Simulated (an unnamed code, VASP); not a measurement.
# ZrS2: VASP beside the unnamed code, part 2 of 2

One calculation is typed for both programs; each brings its own data sets. How far apart do they land? Of the first pair: The structure shown is the start of the unnamed-code relaxation below; VASP solves that cell, so the two are compared at the walk's first step.

VASP 6.6.1 and the unnamed code.

So far. Step 3 (VASP: single point, PBEsol, start cell, pair 1): The run ends at a pressure of 1.53 GPa, with forces up to 0.20 eV/Å. Step 6 (VASP: single point, PBEsol, cell relaxed in part, pair …): The run ends at a pressure of 0.34 GPa, with forces up to 0.015 eV/Å.

## 7. Differences

What differs besides the data sets and the points named for the pairs above, as far as they apply: the cutoff is 420 eV in the unnamed code and 500 eV in VASP; the unnamed code's pressure holds a Pulay correction, VASP's none. Total energies have different zeros and are not compared.

Compared:

| quantity | unnamed code | VASP | difference |
| --- | --- | --- | --- |
| pressure (GPa) | 0.30 | 0.34 | -0.03 |
| gap on the k mesh (eV) | 0.745 | 0.748 | -0.003 |

The largest component of a force difference here is 15 meV/Å. A gap on the mesh is an upper bound, since the band edges may lie between its points.

## 8. The unnamed code: relaxation, PBEsol

The two programs are compared at the cell with which this relaxation starts, whose forces are those of its first step. The cell compared in this pair holds 68.10 Å³, against 66.09 Å³ for the pair before.

The structure compared here is the start of the unnamed-code relaxation; VASP solves that cell, so the two are compared at the walk's first step.

Input file input.yaml:

```yaml
crystal:
  lattice:
    - [3.6462466203, 0.0, 0.0]
    - [-1.8231233102, 3.1577422017, 0.0]
    - [0.0, 0.0, 5.9147220724]
  atoms:
    - { symbol: Zr, position: [0.0, 0.0, 0.0] }
    - { symbol: S, position: [0.6666666667, 0.3333333333, 0.7531456737] }
    - { symbol: S, position: [0.3333333333, 0.6666666667, 0.2468543263] }
kpoints:
  mp_grid: { grid: [9, 9, 6] }
hamiltonian:
  xc: pbesol
  pseudopotentials: { kind: paw, paw: { folder: soft_1 }, xc_functional: pbe }
scf:
  occupations: { method: fixed }
  lower_state_search: "off"
output:
  forces: true
  stress: true
  eigenvalues: true
relax:
  adjacent_minimum: "off"
  f_tol: 0.001
  max_steps: 60
  cell: { stress_tol: 0.01, fix: [volume] }
```

Command:

```bash
$ dft run input.yaml --threads 18 --pin off --max-ram 92160MiB --backend cuda --events-out ev --progress --plain --runs-dir out --max-vram 78GiB
```

Numbers of over 12 decimals in the logs are rounded to 6 here.

Output:

```text
[...]
Crystal: 3 atoms, lattice volume = 68.102 Å³
Basis set: ecut = 420 eV, 1315 PW (Γ), exchange–correlation on 50×50×80 points (8 copies of the dense FFT grid, shifted against one another)
Bands: 16, of which v1, the nominal top of the filled ones, is band 12 counted from 1 (11 counted from 0)
Symmetry: 12 space group operations
[...]
--- Relaxed structure (4 steps of the walk, 4 accepted, 1 SCFs on fresh bases) ---
[...]
cell:  # Å, volume = 68.1016 Å³
    - [3.632856, 2.876144031039094e-11, 2.486858058704461e-19]
    - [-1.816428, 3.146146, -4.973716117477034e-19]
    - [4.0340316447393e-19, -6.987147768028942e-19, 5.958405]
  atoms:
    - { symbol: Zr, position: [0, 0, -1.955260624526029e-19] }
    - { symbol: S, position: [0.666667, 0.333333, 0.756420] }
    - { symbol: S, position: [0.333333, 0.666667, 0.243580] }
[key lines of the parts left out:]
SCF converged after 8 iterations
Free energy (F): -5903.175719 eV
Fermi energy:    6.938960 eV
P = ⅓ Tr σ = -0.2166 GPa (-2.166 kbar)
```

Wall time 3.3 s (1 × NVIDIA GB200 (shared by up to 2 runs) with 18 threads of Arm Neoverse V2, shared host); peak memory 1.1 GiB.

## 9. VASP: single point, PBEsol, start cell, pair 3

The same cell, functional and mesh now go to VASP, with its own data sets.

Input file INCAR:

```
SYSTEM = ZrS2
PREC = Accurate
ENCUT = 400
EDIFF = 1E-06
NELM = 120
ISMEAR = 0
SIGMA = 0.01
LREAL = .FALSE.
ALGO = Normal
GGA = PS
NBANDS = 18
LASPH = .TRUE.
LORBIT = 11
LWAVE = .FALSE.
LCHARG = .FALSE.
ISIF = 2
GGA_COMPAT = .FALSE.
EFERMI = MIDGAP
KPAR = 2
```

Input file POSCAR:

```
ZrS2
1.0
    3.6462470000      0.0000000000      0.0000000000
   -1.8231230000      3.1577420000      0.0000000000
    0.0000000000      0.0000000000      5.9147220000
Zr S
1 2
Direct
    0.0000000000      0.0000000000      0.0000000000
    0.6666665366      0.3333334389      0.7531456254
    0.3333331891      0.6666665611      0.2468543746
```

Input file KPOINTS:

```
Automatic mesh
0
Gamma
9 9 6
0 0 0
```

The projector-augmented-wave data sets are Zr_sv and S (PBE family, release 64).

Command:

```bash
$ mpirun -np 2 vasp_std
```

Output:

```text
[... set-up lines as in an earlier step ...]
 entering main loop
       N       E                     dE             d eps       ncg     rms          rms(c)
DAV:   1     0.144207826352E+03    0.14421E+03   -0.10520E+04  2232   0.101E+03
DAV:   2    -0.162835405591E+02   -0.16049E+03   -0.15766E+03  2930   0.263E+02
DAV:   3    -0.243655645877E+02   -0.80820E+01   -0.80525E+01  3730   0.542E+01
DAV:   4    -0.245371876062E+02   -0.17162E+00   -0.17148E+00  3202   0.704E+00
[...]
DAV:  12    -0.225550826062E+02   -0.13340E-04   -0.76420E-05  2698   0.491E-02    0.378E-02
DAV:  13    -0.225550799281E+02    0.26780E-05   -0.94779E-06  2806   0.164E-02    0.122E-02
DAV:  14    -0.225550799076E+02    0.20580E-07   -0.74293E-07  1760   0.477E-03
   1 F= -.22555080E+02 E0= -.22555080E+02  d E =0.000000E+00
```

From OUTCAR (step 9):

```text
  Total       -0.6323971     -0.6323969     -0.5203272     -0.0000001     -0.0000000     -0.0000000
  in kB      -14.8779597    -14.8779547    -12.2413696     -0.0000024     -0.0000000     -0.0000000
  external PRESSURE =     -13.9990947 kB  Pullay stress =       0.0000000 kB

 POSITION                                       TOTAL-FORCE (eV/Angst)
 -----------------------------------------------------------------------------------
      0.00000      0.00000      0.00000        -0.000000     -0.000000      0.000000
      1.82312      1.05258      4.45465        -0.000000      0.000000      0.157413
     -0.00000      2.10516      1.46008         0.000000     -0.000000     -0.157413
 -----------------------------------------------------------------------------------
    total drift:                                0.000514     -0.000000     -0.000000

  FREE ENERGIE OF THE ION-ELECTRON SYSTEM (eV)
  ---------------------------------------------------
  free  energy   TOTEN  =       -22.5550799076 eV

  energy  without entropy=      -22.5550799076  energy(sigma->0) =      -22.55507991

[... 1 part as in an earlier step ...]

[... 2 further parts left out ...]
[key lines of the parts left out:]
E-fermi :   4.9927
```

The run ends at a pressure of -1.40 GPa, with forces up to 0.16 eV/Å.

## 10. Comparison

Forces (eV/Å; atoms numbered as in POSCAR):

| atom | unnamed code x, y, z | VASP x, y, z |
| --- | --- | --- |
| Zr1 | 0.000, 0.000, 0.000 | 0.000, 0.000, 0.000 |
| S2 | 0.000, 0.000, 0.174 | 0.000, 0.000, 0.157 |
| S3 | 0.000, 0.000, -0.174 | 0.000, 0.000, -0.157 |

The forces differ by 8.0 meV/Å r.m.s., which is 10.8 % of the r.m.s. force of 0.074 eV/Å (both taken over all components).

## 11. Results

| Item | Value |
| --- | --- |
| r.m.s. force difference (single point, PBEsol, start cell, pair 1) | 8.3 meV/Å |
| difference in gap on the k mesh (single point, PBEsol, cell relaxed in part, pair 2) | -0.0031 eV |
| r.m.s. force difference (single point, PBEsol, cell relaxed in part, pair 2) | 7.0 meV/Å |
| r.m.s. force difference (single point, PBEsol, start cell, pair 3) | 8.0 meV/Å |

In words: The r.m.s. force difference is 8.3 meV/Å (single point, PBEsol, start cell, pair 1), within the 12 meV/Å picked in this series as the mark of a large difference. Such differences can come from data sets, numerical settings and the points named under the comparisons, not from the functional's error against experiment.

[Lines on the potential files, build, host, timing and source positions are cut from VASP's logs without a mark.]

[Logs are printed without paths, hosts, clocks, repeated set-up lines and the standing remarks that a program may print on its own settings, such as how far it seeks lower states.]

[Hosts, paths, dates, database ids (printed as entryN), source tags and the programs' standing remarks are cut or masked in the printed files.]

[VASP runs that did not converge can be left out without a line of their own.]
